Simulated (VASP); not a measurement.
Crystal: Sb2Ru.

```
Sb Ru
1.0
     5.95645    0.00000    0.00000
     0.00000    6.66059    0.00000
     0.00000    0.00000    3.17606
Sb Ru
4 2
Cartesian
  1.0867 2.3782 0.0000
  4.8698 4.2824 3.1761
  4.0649 0.9521 1.5880
  1.8915 5.7085 1.5880
  0.0000 0.0000 0.0000
  2.9782 3.3303 1.5880
```

Base run:

```yaml
Program: VASP 6.6.1
Functional: PBEsol
Potentials_or_basis: VASP PAW PBE potentials, release 64 (Sb, Ru_pv)
Cutoff: 520 eV
k_mesh: 6 × 6 × 12
Occupations: methfessel-paxton, width 0.1 eV
Spin: no spin polarisation
```

Its results: pressure 0.0 GPa.

Task: The run is repeated on the same cell with these changes: functional from PBEsol to r2SCAN. What comes out?

Result: Pressure 3.1 GPa.

Caveats: the PAW data sets were made with another functional, which shifts forces and pressure a little.

Of two timed runs behind this (inputs of 6 atoms), the shorter took 2.4 min of wall time and the longer 6.4 min, on 4 MPI ranks of Intel Xeon 6975P-C (Granite Rapids). The hosts were shared with other jobs, which can slow a run.
